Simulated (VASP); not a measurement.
# GaAg3 (Pm-3m) in VASP: a series of runs

GaAg3 is run at these levels: BLYP+D3(BJ), LDA; tasks: single point, relaxation of cell and atoms.

Everything below comes from runs of VASP 6.6.1. Logs are shortened: lines on timing, memory, paths and dates and some standing lists are left out, and cuts for length are marked.

### 1 The cell of the first run

It takes space group Pm-3m (No. 221, cubic). The conventional cell has a = 4.057 Å, b = 4.057 Å, c = 4.057 Å, α = 90.00°, β = 90.00°, γ = 90.00°. Ga (site symmetry m-3m) has 12 Ag at 2.87 Å within 3.8 Å. Within 3.8 Å of Ag (site symmetry 4/mmm) lie 4 Ga at 2.87 Å and 8 Ag at 2.87 Å.

### 2 Single point, BLYP+D3(BJ)

Contents of INCAR:

```
SYSTEM = GaAg3
  PREC = Accurate
  ENCUT = 520
  EDIFF = 1E-6
  ISMEAR = 1
  SIGMA = 0.1
  LREAL = .False.
  LASPH = .True.
  NELM = 100
  ALGO = Normal
  ISIF = 2
  LWAVE = .False.
  LCHARG = .True.
  GGA = B5
  ALDAX = 1.0
  AGGAX = 1.0
  AGGAC = 1.0
  ALDAC = 0.0
  IVDW = 12
  VDW_S6 = 1.0
  VDW_S8 = 2.6996
  VDW_A1 = 0.4298
  VDW_A2 = 4.2359
  LELF = .True.
  LVHAR = .True.
  NBANDS = 31
```

Contents of KPOINTS:

```
regular mesh
0
Gamma
  6 6 6
  0 0 0
```

Contents of POSCAR:

```
GaAg3
1.0
    4.0567566966      0.0000000000      0.0000000000
    0.0000000000      4.0567566966      0.0000000000
    0.0000000000      0.0000000000      4.0567566966
Ga Ag
1 3
Direct
    0.0000000000      0.0000000000      0.0000000000
    0.5000000000      0.0000000000      0.5000000000
    0.0000000000      0.5000000000      0.5000000000
    0.5000000000      0.5000000000      0.0000000000
```

Potentials or basis: VASP PAW PBE potentials, release 64 (Ga_d, Ag).

Run with:

```bash
cat potpaw_PBE.64/Ga_d/POTCAR potpaw_PBE.64/Ag/POTCAR > POTCAR
mpirun -np 1 vasp_std > vasp.out
```

OUTCAR:

```text
SYSTEM = GaAg3
   PREC = Accurate
   ENCUT = 520
   EDIFF = 1E-6
   ISMEAR = 1
   LREAL = .False.
   LASPH = .True.
   NELM = 100
   ISIF = 2
   GGA = B5
   IVDW = 12
 IVDW          = 12

 ion  position               nearest neighbor table
   1  0.000  0.000  0.000-   2 2.87   3 2.87   4 2.87   2 2.87   3 2.87   3 2.87   4 2.87   3 2.87
                             2 2.87   4 2.87   2 2.87   4 2.87
   2  0.500  0.000  0.500-   1 2.87   3 2.87   4 2.87   1 2.87   4 2.87   3 2.87   4 2.87   4 2.87
                             1 2.87   3 2.87   1 2.87   3 2.87
   3  0.000  0.500  0.500-   1 2.87   2 2.87   4 2.87   1 2.87   4 2.87   1 2.87   2 2.87   1 2.87
                             2 2.87   4 2.87   4 2.87   2 2.87
   4  0.500  0.500  0.000-   1 2.87   2 2.87   3 2.87   2 2.87   3 2.87   1 2.87   2 2.87   2 2.87
                             1 2.87   3 2.87   3 2.87   1 2.87

  LATTYP: Found a simple cubic cell.
 ALAT       =     4.0567566966

  Lattice vectors:

 A1 = (   4.0567566966,   0.0000000000,   0.0000000000)
 A2 = (   0.0000000000,   4.0567566966,   0.0000000000)
 A3 = (   0.0000000000,   0.0000000000,   4.0567566966)

Analysis of symmetry for initial positions (statically):
=====================================================================
 Subroutine PRICEL returns:
 Original cell was already a primitive cell.

 Routine SETGRP: Setting up the symmetry group for a
 simple cubic supercell.

 Subroutine GETGRP returns: Found 48 space group operations
 (whereof 48 operations were pure point group operations)
 out of a pool of 48 trial point group operations.

The static configuration has the point symmetry O_h .

Analysis of symmetry for dynamics (positions and initial velocities):
=====================================================================
 Subroutine PRICEL returns:
 Original cell was already a primitive cell.

 Routine SETGRP: Setting up the symmetry group for a
 simple cubic supercell.

 Subroutine GETGRP returns: Found 48 space group operations
 (whereof 48 operations were pure point group operations)
 out of a pool of 48 trial point group operations.

The dynamic configuration has the point symmetry O_h .

 Subroutine INISYM returns: Found 48 space group operations
 (whereof 48 operations are pure point group operations),
 and found     1 'primitive' translations

----------------------------------------------------------------------------------------

                                     Primitive cell

  volume of cell :      66.7632

  direct lattice vectors                    reciprocal lattice vectors
     4.056756697  0.000000000  0.000000000     0.246502335  0.000000000  0.000000000
     0.000000000  4.056756697  0.000000000     0.000000000  0.246502335  0.000000000
     0.000000000  0.000000000  4.056756697     0.000000000  0.000000000  0.246502335

  length of vectors
     4.056756697  4.056756697  4.056756697     0.246502335  0.246502335  0.246502335

  position of ions in fractional coordinates (direct lattice)
     0.000000000  0.000000000  0.000000000
     0.500000000  0.000000000  0.500000000
     0.000000000  0.500000000  0.500000000
     0.500000000  0.500000000  0.000000000

  ion indices of the primitive-cell ions
   primitive index   ion index
                 1           1
                 2           2
                 3           3
                 4           4

----------------------------------------------------------------------------------------

 KPOINTS: regular mesh

Automatic generation of k-mesh.
 Grid dimensions read from file:
 generate k-points for:    6    6    6

 Generating k-lattice:

  Cartesian coordinates                     Fractional coordinates (reciprocal lattice)
     0.041083723  0.000000000  0.000000000     0.166666667  0.000000000  0.000000000
     0.000000000  0.041083723  0.000000000     0.000000000  0.166666667  0.000000000
     0.000000000  0.000000000  0.041083723     0.000000000  0.000000000  0.166666667

  Length of vectors
     0.041083723  0.041083723  0.041083723

  Shift w.r.t. Gamma in fractional coordinates (k-lattice)
     0.000000000  0.000000000  0.000000000

 Subroutine IBZKPT returns following result:
 ===========================================

 Found     20 irreducible k-points:

 Following reciprocal coordinates:
            Coordinates               Weight
  0.000000  0.000000  0.000000      1.000000
  0.166667  0.000000  0.000000      6.000000
  0.333333  0.000000  0.000000      6.000000
  0.500000  0.000000  0.000000      3.000000
  0.166667  0.166667  0.000000     12.000000
  0.333333  0.166667  0.000000     24.000000
[... 12 lines left out ...]
  0.500000  0.500000  0.333333      6.000000
  0.500000  0.500000  0.500000      1.000000
   k-points           NKPTS =     20   k-points in BZ     NKDIM =     20   number of bands    NBANDS=     31
   number of dos      NEDOS =    301   number of ions     NIONS =      4
   total plane-waves  NPLWV =  27000
   dimension x,y,z NGX =    30 NGY =   30 NGZ =   30
   dimension x,y,z NGXF=    60 NGYF=   60 NGZF=   60
   ions per type =               1   3
   NGX,Y,Z   is equivalent  to a cutoff of  12.29, 12.29, 12.29 a.u.
   NGXF,Y,Z  is equivalent  to a cutoff of  24.59, 24.59, 24.59 a.u.
 SYSTEM =  GaAg3
   PREC   = accura    normal or accurate (medium, high low for compatibility)
   ISTART =      0    job   : 0-new  1-cont  2-samecut
   ICHARG =      2    charge: 1-file 2-atom 10-const
   ISPIN  =      1    spin polarized calculation?
   LNONCOLLINEAR =      F non collinear calculations
   LSORBIT =      F    spin-orbit coupling
   LASPH  =      T    aspherical Exc in radial PAW
   ENCUT  =  520.0 eV  38.22 Ry    6.18 a.u.   7.54  7.54  7.54*2*pi/ulx,y,z
   NELM   =    100;   NELMIN=  2; NELMDL= -5     # of ELM steps
   EDIFF  = 0.1E-05   stopping-criterion for ELM
   LREAL  =      F    real-space projection
   EDIFFG = 0.1E-04   stopping-criterion for IOM
   NSW    =      0    number of steps for IOM
   IBRION =     -1    ionic relax: 0-MD 1-quasi-New 2-CG
   NFREE  =      0    steps in history (QN), initial steepest desc. (CG)
   ISIF   =      2    stress and relaxation
   ISYM   =      2    0-nonsym 1-usesym 2-fastsym
   POTIM  = 0.5000    time-step for ionic-motion
   TEBEG  =    0.0;   TEEND  =   0.0 temperature during run
   PSTRESS=    0.0 pullay stress
   NELECT =      46.0000    total number of electrons
   NUPDOWN=      -1.0000    fix difference up-down
   EMIN   =  10.00;   EMAX   =-10.00  energy-range for DOS
   EFERMI =   0.00;   METHOD = LEGACY
   ISMEAR =     1;   SIGMA  =   0.10  broadening in eV -4-tet -1-fermi 0-gaus
   EFERMI_NEDOS =   21; number of points for ismear=-14 and -15
   IALGO  =     38    algorithm
   IMIX   =      4    mixing-type and parameters
     AMIX     =   0.40;   BMIX     =  1.00
     AMIX_MAG =   1.60;   BMIX_MAG =  1.00
  volume/ion in A,a.u.               =      16.69       112.64
  Fermi-wavevector in a.u.,A,eV,Ry     =   1.445934  2.732419 28.446044  2.090725
  Thomas-Fermi vector in A             =   2.564060
   LORBIT       =      0    0 simple, 1 ext, 2 COOP (PROOUT), +10 PAW based schemes
   GGA     = B5    functional components
   LHFCALC =     F    Hartree Fock is set to
   AEXX    =    0.0000 exact exchange contribution
   IVDW    =    12    specifies the selected vdW correction
   LEPSILON=     F    determine dielectric tensor
   LRPA    =     F    only Hartree local field effects (RPA)
 non-spin polarized calculation
 Methfessel and Paxton  Order N= 1 SIGMA  =   0.10
  energy-cutoff  :      520.00
  volume of cell :       66.76
 maximum number of plane-waves:      1856
   NGX = 15   NGY = 15   NGZ = 15

 number of electron      45.9999999 magnetization

 Free energy of the ion-electron system (eV)
  ---------------------------------------------------
  ext. energy  EPLUGINS =         0.00000000
  ---------------------------------------------------
  free energy    TOTEN  =        -7.90078787 eV

  energy without entropy =       -7.89536661  energy(sigma->0) =       -7.89898078

 E-fermi :   9.0553     XC(G=0): -11.6051

 val. band max:        9.0549738417   @ k =   0.5000   0.3333   0.1667
 cond. band min:       9.1025115732   @ k =   0.5000   0.3333   0.3333
 fundamental gap:      0.0475377315
 Fermi energy:         9.0552778273

 k-point     1 :       0.0000    0.0000    0.0000
  band No.  band energies     occupation
      1      -6.3002      2.00000
      2      -6.3002      2.00000
      3      -6.2905      2.00000
      4      -6.2905      2.00000
      5      -6.2905      2.00000
      6      -0.6502      2.00000
[... 23 lines left out ...]
     30      16.8915      0.00000
     31      19.4562      0.00000

 k-point     2 :       0.1667    0.0000    0.0000
  band No.  band energies     occupation
      1      -6.2978      2.00000
      2      -6.2928      2.00000
      3      -6.2898      2.00000
      4      -6.2884      2.00000
      5      -6.2884      2.00000
      6      -0.3908      2.00000
[... 23 lines left out ...]
     30      16.8075      0.00000
     31      18.3214      0.00000

 k-point     3 :       0.3333    0.0000    0.0000
  band No.  band energies     occupation
      1      -6.2930      2.00000
      2      -6.2885      2.00000
      3      -6.2842      2.00000
      4      -6.2842      2.00000
      5      -6.2780      2.00000
      6       0.3249      2.00000
[... 23 lines left out ...]
     30      16.6473      0.00000
     31      19.1031      0.00000

 k-point     4 :       0.5000    0.0000    0.0000
  band No.  band energies     occupation
      1      -6.2906      2.00000
      2      -6.2878      2.00000
      3      -6.2820      2.00000
      4      -6.2820      2.00000
      5      -6.2707      2.00000
      6       0.9845      2.00000
[... 499 lines left out ...]
     30      20.1276      0.00000
     31      21.1938      0.00000

 k-point    19 :       0.5000    0.5000    0.3333
  band No.  band energies     occupation
      1      -6.3011      2.00000
      2      -6.2968      2.00000
      3      -6.2968      2.00000
      4      -6.2643      2.00000
      5      -6.2580      2.00000
      6       0.9010      2.00000
[... 23 lines left out ...]
     30      21.7358      0.00000
     31      21.7358      0.00000

 k-point    20 :       0.5000    0.5000    0.5000
  band No.  band energies     occupation
      1      -6.3018      2.00000
      2      -6.3018      2.00000
      3      -6.3018      2.00000
      4      -6.2593      2.00000
      5      -6.2593      2.00000
      6       0.7653      2.00000
[... 23 lines left out ...]
     30      22.0351      0.00000
     31      22.0351      0.00000

------------------------ aborting loop because EDIFF is reached ----------------------------------------

 Edisp (eV)   -4.86659

 E8    (eV) :    -3.6042

  FORCE on cell =-STRESS in cart. coord.  units (eV):
  Direction    XX          YY          ZZ          XY          YZ          ZX
  --------------------------------------------------------------------------------------
  -------------------------------------------------------------------------------------
  Total       0.04657     0.04657     0.04657    -0.00000     0.00000    -0.00000
  in kB       1.11766     1.11766     1.11766    -0.00000     0.00000    -0.00000
  external pressure =        1.12 kB  Pullay stress =        0.00 kB

 VOLUME and BASIS-vectors are now :
 -----------------------------------------------------------------------------
  energy-cutoff  :      520.00
  volume of cell :       66.76
      direct lattice vectors                 reciprocal lattice vectors
     4.056756697  0.000000000  0.000000000     0.246502335  0.000000000  0.000000000
     0.000000000  4.056756697  0.000000000     0.000000000  0.246502335  0.000000000
     0.000000000  0.000000000  4.056756697     0.000000000  0.000000000  0.246502335

 POSITION                                       TOTAL-FORCE (eV/Angst)
 -----------------------------------------------------------------------------------
      0.00000      0.00000      0.00000         0.000000      0.000000      0.000000
      2.02838      0.00000      2.02838         0.000000      0.000000      0.000000
      0.00000      2.02838      2.02838         0.000000      0.000000      0.000000
      2.02838      2.02838      0.00000         0.000000      0.000000      0.000000
 -----------------------------------------------------------------------------------
    total drift:                                0.000000      0.000000     -0.000000

  FREE ENERGIE OF THE ION-ELECTRON SYSTEM (eV)
  ---------------------------------------------------
  free  energy   TOTEN  =       -12.7673742478 eV

  energy  without entropy=      -12.7619529809  energy(sigma->0) =      -12.76556716
```

Run time: 33 s. Hardware: 1 thread of Intel Xeon 6975P-C (Granite Rapids), shared host; peak memory 0.19 GiB.

Results:

- Free energy: -12.7674 eV
- Pressure: 0.1 GPa
- Band gap on the k mesh: zero (bands 23 and 24 overlap by 4.10 eV)
- Dispersion energy per atom: -1.217 eV

Caveat: the dispersion term is far too large for a dense solid, which distorts pressure and volume; the PAW data sets were made with another functional, which shifts forces and pressure a little.

### 3 Relaxation of cell and atoms, LDA

This run uses another cell than the first one, of 17.00 Å³/atom.

Contents of INCAR:

```
PREC     = Accurate       # precision mode
ENCUT    = 600            # plane-wave cutoff, eV
EDIFF    = 1E-6           # SCF threshold, eV
ISMEAR   = 1              # smearing method
SIGMA    = 0.1            # smearing width, eV
LREAL    = False          # projectors in reciprocal space
LASPH    = True           # aspherical terms in the spheres
NELM     = 80             # most SCF steps
ALGO     = Normal         # electronic algorithm
ISIF     = 3              # what is computed and relaxed
LWAVE    = False          # write WAVECAR
LCHARG   = False          # write CHGCAR
GGA      = CA             # functional
IBRION   = 2              # ionic algorithm
NSW      = 60             # ionic steps
EDIFFG   = -0.01          # ionic threshold
```

Contents of KPOINTS:

```
Automatic mesh
0
Gamma
  6 6 6
```

Contents of POSCAR:

```
GaAg3
1.0
    4.0812950000      0.0000000000      0.0000000000
    0.0000000000      4.0812950000      0.0000000000
    0.0000000000      0.0000000000      4.0812950000
Ga Ag
1 3
Direct
    0.0000000000      0.0000000000      0.0000000000
    0.5000000000      0.0000000000      0.5000000000
    0.0000000000      0.5000000000      0.5000000000
    0.5000000000      0.5000000000      0.0000000000
```

Potentials or basis: VASP PAW LDA potentials, release 64 (Ga_d, Ag).

Run with:

```bash
cat potpaw_LDA.64/Ga_d/POTCAR potpaw_LDA.64/Ag/POTCAR > POTCAR
mpirun -np 1 vasp_std > vasp.out
```

Wall time 55 s (1 thread of Intel Xeon 6975P-C (Granite Rapids), shared host); peak memory 0.2 GiB.

It converged, with:

| Property | Result |
| --- | --- |
| Free energy | -15.0155 eV |
| Relaxed volume | 15.78 Å³/atom |
| Relaxed cell | a = 3.981 Å, b = 3.981 Å, c = 3.981 Å, α = 90.00°, β = 90.00°, γ = 90.00° |
| Space group after relaxing (to 0.1 Å) | Pm-3m (No. 221) |
| Energy gained by relaxing | 32.9 meV/atom |
| Ionic steps | 3 |
| Pressure after relaxing | 0.0 GPa |
| Band gap on the k mesh | zero (bands 23 and 24 overlap by 4.39 eV) |

The path:
| step | energy change (eV) | largest force (eV/Å) | pressure (GPa) | volume (Å³) |
| --- | --- | --- | --- | --- |
| 1 | 0.0000 | 0.0000 | -7.92 | 67.98 |
| 2 | -0.0644 | 0.0000 | 7.49 | 60.04 |
| 3 | -0.1317 | 0.0000 | -0.04 | 63.11 |

Final structure:
```
CELL_PARAMETERS angstrom
3.98141 0.00000 0.00000
0.00000 3.98141 0.00000
0.00000 0.00000 3.98141
ATOMIC_POSITIONS crystal
Ga 0.00000 0.00000 0.00000
Ag 0.50000 0.00000 0.50000
Ag 0.00000 0.50000 0.50000
Ag 0.50000 0.50000 0.00000
```

Levels at points of the mesh, in eV from the Fermi level:
| k point | band 19 | band 20 | band 21 | band 22 | band 23 | band 24 | band 25 | band 26 | band 27 |
| --- | --- | --- | --- | --- | --- | --- | --- | --- | --- |
| (0.00, 0.00, 0.00) | -3.15 | -3.15 | -3.15 | -0.50 | -0.50 | -0.50 | 2.34 | 5.47 | 5.47 |
| (0.50, 0.00, 0.00) | -4.52 | -4.35 | -3.87 | -3.14 | 2.76 | 3.15 | 3.15 | 4.59 | 4.59 |
| (0.50, 0.50, 0.00) | -4.36 | -4.31 | -3.39 | -2.80 | -1.51 | -1.51 | 5.05 | 5.24 | 7.38 |
| (0.50, 0.50, 0.50) | -3.41 | -3.41 | -2.65 | -2.65 | -2.65 | -0.99 | -0.97 | 2.50 | 2.50 |

The gap in the log of VASP goes by the Fermi energy; the results here count the filled bands.